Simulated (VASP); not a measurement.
A VASP 6.6.1 single-point calculation on BaScO2F

INCAR

```
NSW = 0
IBRION = -1
LREAL = .FALSE.
ISMEAR = -1
NBANDS = 44
ENCUT = 520
LWAVE = .FALSE.
GGA = PE
SIGMA = 0.02
LCHARG = .FALSE.
ISIF = 2
LASPH = .TRUE.
NELM = 77
ISYM = 1
PREC = Accurate
EDIFF = 1E-7
```

KPOINTS

```
KPOINTS created by Atomic Simulation Environment
0
Gamma
6 6 6
0 0 0
```

POSCAR

```
Ba Sc O  F
 1.0000000000000000
     4.1635583613192075   -0.0000000000000000    0.0000000000000000
    -0.0000000000000000    4.1635583613192075    0.0000000000000000
     0.0000000000000000    0.0000000000000000    4.1612342150243942
 Ba  Sc  O   F
   1   1   2   1
Cartesian
  2.0817791806596038  2.0817791806596038  2.0806171075121971
  0.0000000000000000 -0.0000000000000000  0.0000000000000000
  2.0817791806596038 -0.0000000000000000  0.0000000000000000
 -0.0000000000000000  2.0817791806596038  0.0000000000000000
  0.0000000000000000 -0.0000000000000000  2.0806171075121971
```

The recommended PBE PAW datasets give the neutral cell 40 valence electrons.

Command

```
mpirun -np 1 vasp_std
```

OSZICAR

```
N       E                     dE             d eps       ncg     rms          rms(c)
DAV:   1     0.398572004113E+03    0.39857E+03   -0.17682E+04  3560   0.930E+02
DAV:   2    -0.110732033613E+02   -0.40965E+03   -0.37796E+03  3660   0.300E+02
DAV:   3    -0.430160964594E+02   -0.31943E+02   -0.31199E+02  4520   0.913E+01
DAV:   4    -0.440952095084E+02   -0.10791E+01   -0.10714E+01  5248   0.150E+01
DAV:   5    -0.441127366395E+02   -0.17527E-01   -0.17524E-01  4084   0.150E+00    0.186E+01
DAV:   6    -0.370340026149E+02    0.70787E+01   -0.18969E+01  5384   0.300E+01    0.859E+00
DAV:   7    -0.368022615444E+02    0.23174E+00   -0.13463E+00  4344   0.553E+00    0.499E+00
DAV:   8    -0.367278569904E+02    0.74405E-01   -0.41566E-01  5292   0.512E+00    0.104E+00
DAV:   9    -0.367148385839E+02    0.13018E-01   -0.35865E-02  4876   0.159E+00    0.317E-01
DAV:  10    -0.367153760151E+02   -0.53743E-03   -0.58524E-03  5032   0.573E-01    0.106E-01
DAV:  11    -0.367157186030E+02   -0.34259E-03   -0.72279E-04  4276   0.168E-01    0.501E-02
DAV:  12    -0.367157547758E+02   -0.36173E-04   -0.23587E-04  5032   0.114E-01    0.295E-02
DAV:  13    -0.367157478821E+02    0.68937E-05   -0.38989E-05  5088   0.500E-02    0.773E-03
DAV:  14    -0.367157482676E+02   -0.38550E-06   -0.55265E-06  4496   0.138E-02    0.386E-03
DAV:  15    -0.367157481557E+02    0.11189E-06   -0.35973E-07  4968   0.445E-03    0.104E-03
DAV:  16    -0.367157482285E+02   -0.72794E-07   -0.82156E-08  3448   0.200E-03
   1 F= -.36715748E+02 E0= -.36715748E+02  d E =-.319263E-13
```

From OUTCAR

```
k-points           NKPTS =     40   k-points in BZ     NKDIM =     40   number of bands    NBANDS=     44

   NELECT =      40.0000    total number of electrons

   dimension x,y,z NGX =    32 NGY =   32 NGZ =   32
   dimension x,y,z NGXF=    64 NGYF=   64 NGZF=   64

  energy-cutoff  :      520.00
  volume of cell :       72.14
      direct lattice vectors                 reciprocal lattice vectors
     4.163558361  0.000000000  0.000000000     0.240179172  0.000000000  0.000000000
     0.000000000  4.163558361  0.000000000     0.000000000  0.240179172  0.000000000
     0.000000000  0.000000000  4.161234215     0.000000000  0.000000000  0.240313318

 k-points in reciprocal lattice and weights: KPOINTS created by Atomic Simulation Env
   0.00000000  0.00000000  0.00000000       0.005
   0.16666667  0.00000000  0.00000000       0.019
   0.33333333  0.00000000  0.00000000       0.019
   0.50000000  0.00000000  0.00000000       0.009
   0.16666667  0.16666667  0.00000000       0.019
   0.33333333  0.16666667  0.00000000       0.037
   0.50000000  0.16666667  0.00000000       0.019
   0.33333333  0.33333333  0.00000000       0.019
   ...

 E-fermi :   3.6295

 k-point     1 :       0.0000    0.0000    0.0000
  band No.  band energies     occupation
      1     -44.8506      2.00000
      2     -23.8099      2.00000
      3     -23.4353      2.00000
      4     -23.4353      2.00000
      5     -23.1998      2.00000
      6     -21.1884      2.00000
      7     -13.2184      2.00000
      8     -12.8320      2.00000
      9      -8.3722      2.00000
     10      -8.3722      2.00000
     11      -8.1086      2.00000
     12      -2.5990      2.00000
     13      -2.3259      2.00000
     14      -2.3259      2.00000
     15       1.4529      2.00000
     16       1.4529      2.00000
     17       1.9604      2.00000
     18       1.9655      2.00000
     19       2.7421      2.00000
     20       2.7421      2.00000
     21       6.1755      0.00000
     22       6.1755      0.00000
     23       6.3963      0.00000
     24       6.5171      0.00000
     25       6.7751      0.00000
     26       8.0935      0.00000
     27       8.7523      0.00000
     28       9.1053      0.00000
     29      10.3998      0.00000
     30      10.5865      0.00000
     31      10.5865      0.00000
     32      17.1906      0.00000
     33      17.2216      0.00000
     34      17.2216      0.00000
     35      17.4301      0.00000
     36      21.2349      0.00000
     37      21.4096      0.00000
     38      21.4096      0.00000
     39      21.9179      0.00000
     40      22.9786      0.00000
     41      22.9786      0.00000
     42      23.2161      0.00000
     43      23.3233      0.00000
     44      23.4655      0.00000

 ...

  Total        1.8062207      1.8062207      1.8390784      0.0000000     -0.0000000      0.0000000
  in kB       40.1171358     40.1171358     40.8469232      0.0000000     -0.0000000      0.0000000
  external PRESSURE =      40.3603982 kB  Pullay stress =       0.0000000 kB

 POSITION                                       TOTAL-FORCE (eV/Angst)
 -----------------------------------------------------------------------------------
      2.08178      2.08178      2.08062         0.000000      0.000000      0.000000
      0.00000      0.00000      0.00000         0.000000      0.000000      0.000000
      2.08178      0.00000      0.00000         0.000000      0.000000      0.000000
      0.00000      2.08178      0.00000         0.000000      0.000000      0.000000
      0.00000      0.00000      2.08062         0.000000      0.000000      0.000000
 -----------------------------------------------------------------------------------
    total drift:                                0.000000      0.000000     -0.000000

  FREE ENERGIE OF THE ION-ELECTRON SYSTEM (eV)
  ---------------------------------------------------
  free  energy   TOTEN  =       -36.7157482285 eV

  energy  without entropy=      -36.7157482285  energy(sigma->0) =      -36.71574823
```

It converged. Results: gap between bands v and c on the k mesh 3.07 eV; least direct gap on the k mesh 3.43 eV; pressure 4.0 GPa. Band v is the last that the valence electrons fill when counted band by band, and c is the next.

On sound settings PBE gives a gap of 3.07 eV on its mesh and a pressure of 4.0 GPa for the intended cell.

The run took about 86 s on one core of a shared host (Intel Xeon Platinum 8488C) and held 0.25 GiB at most.
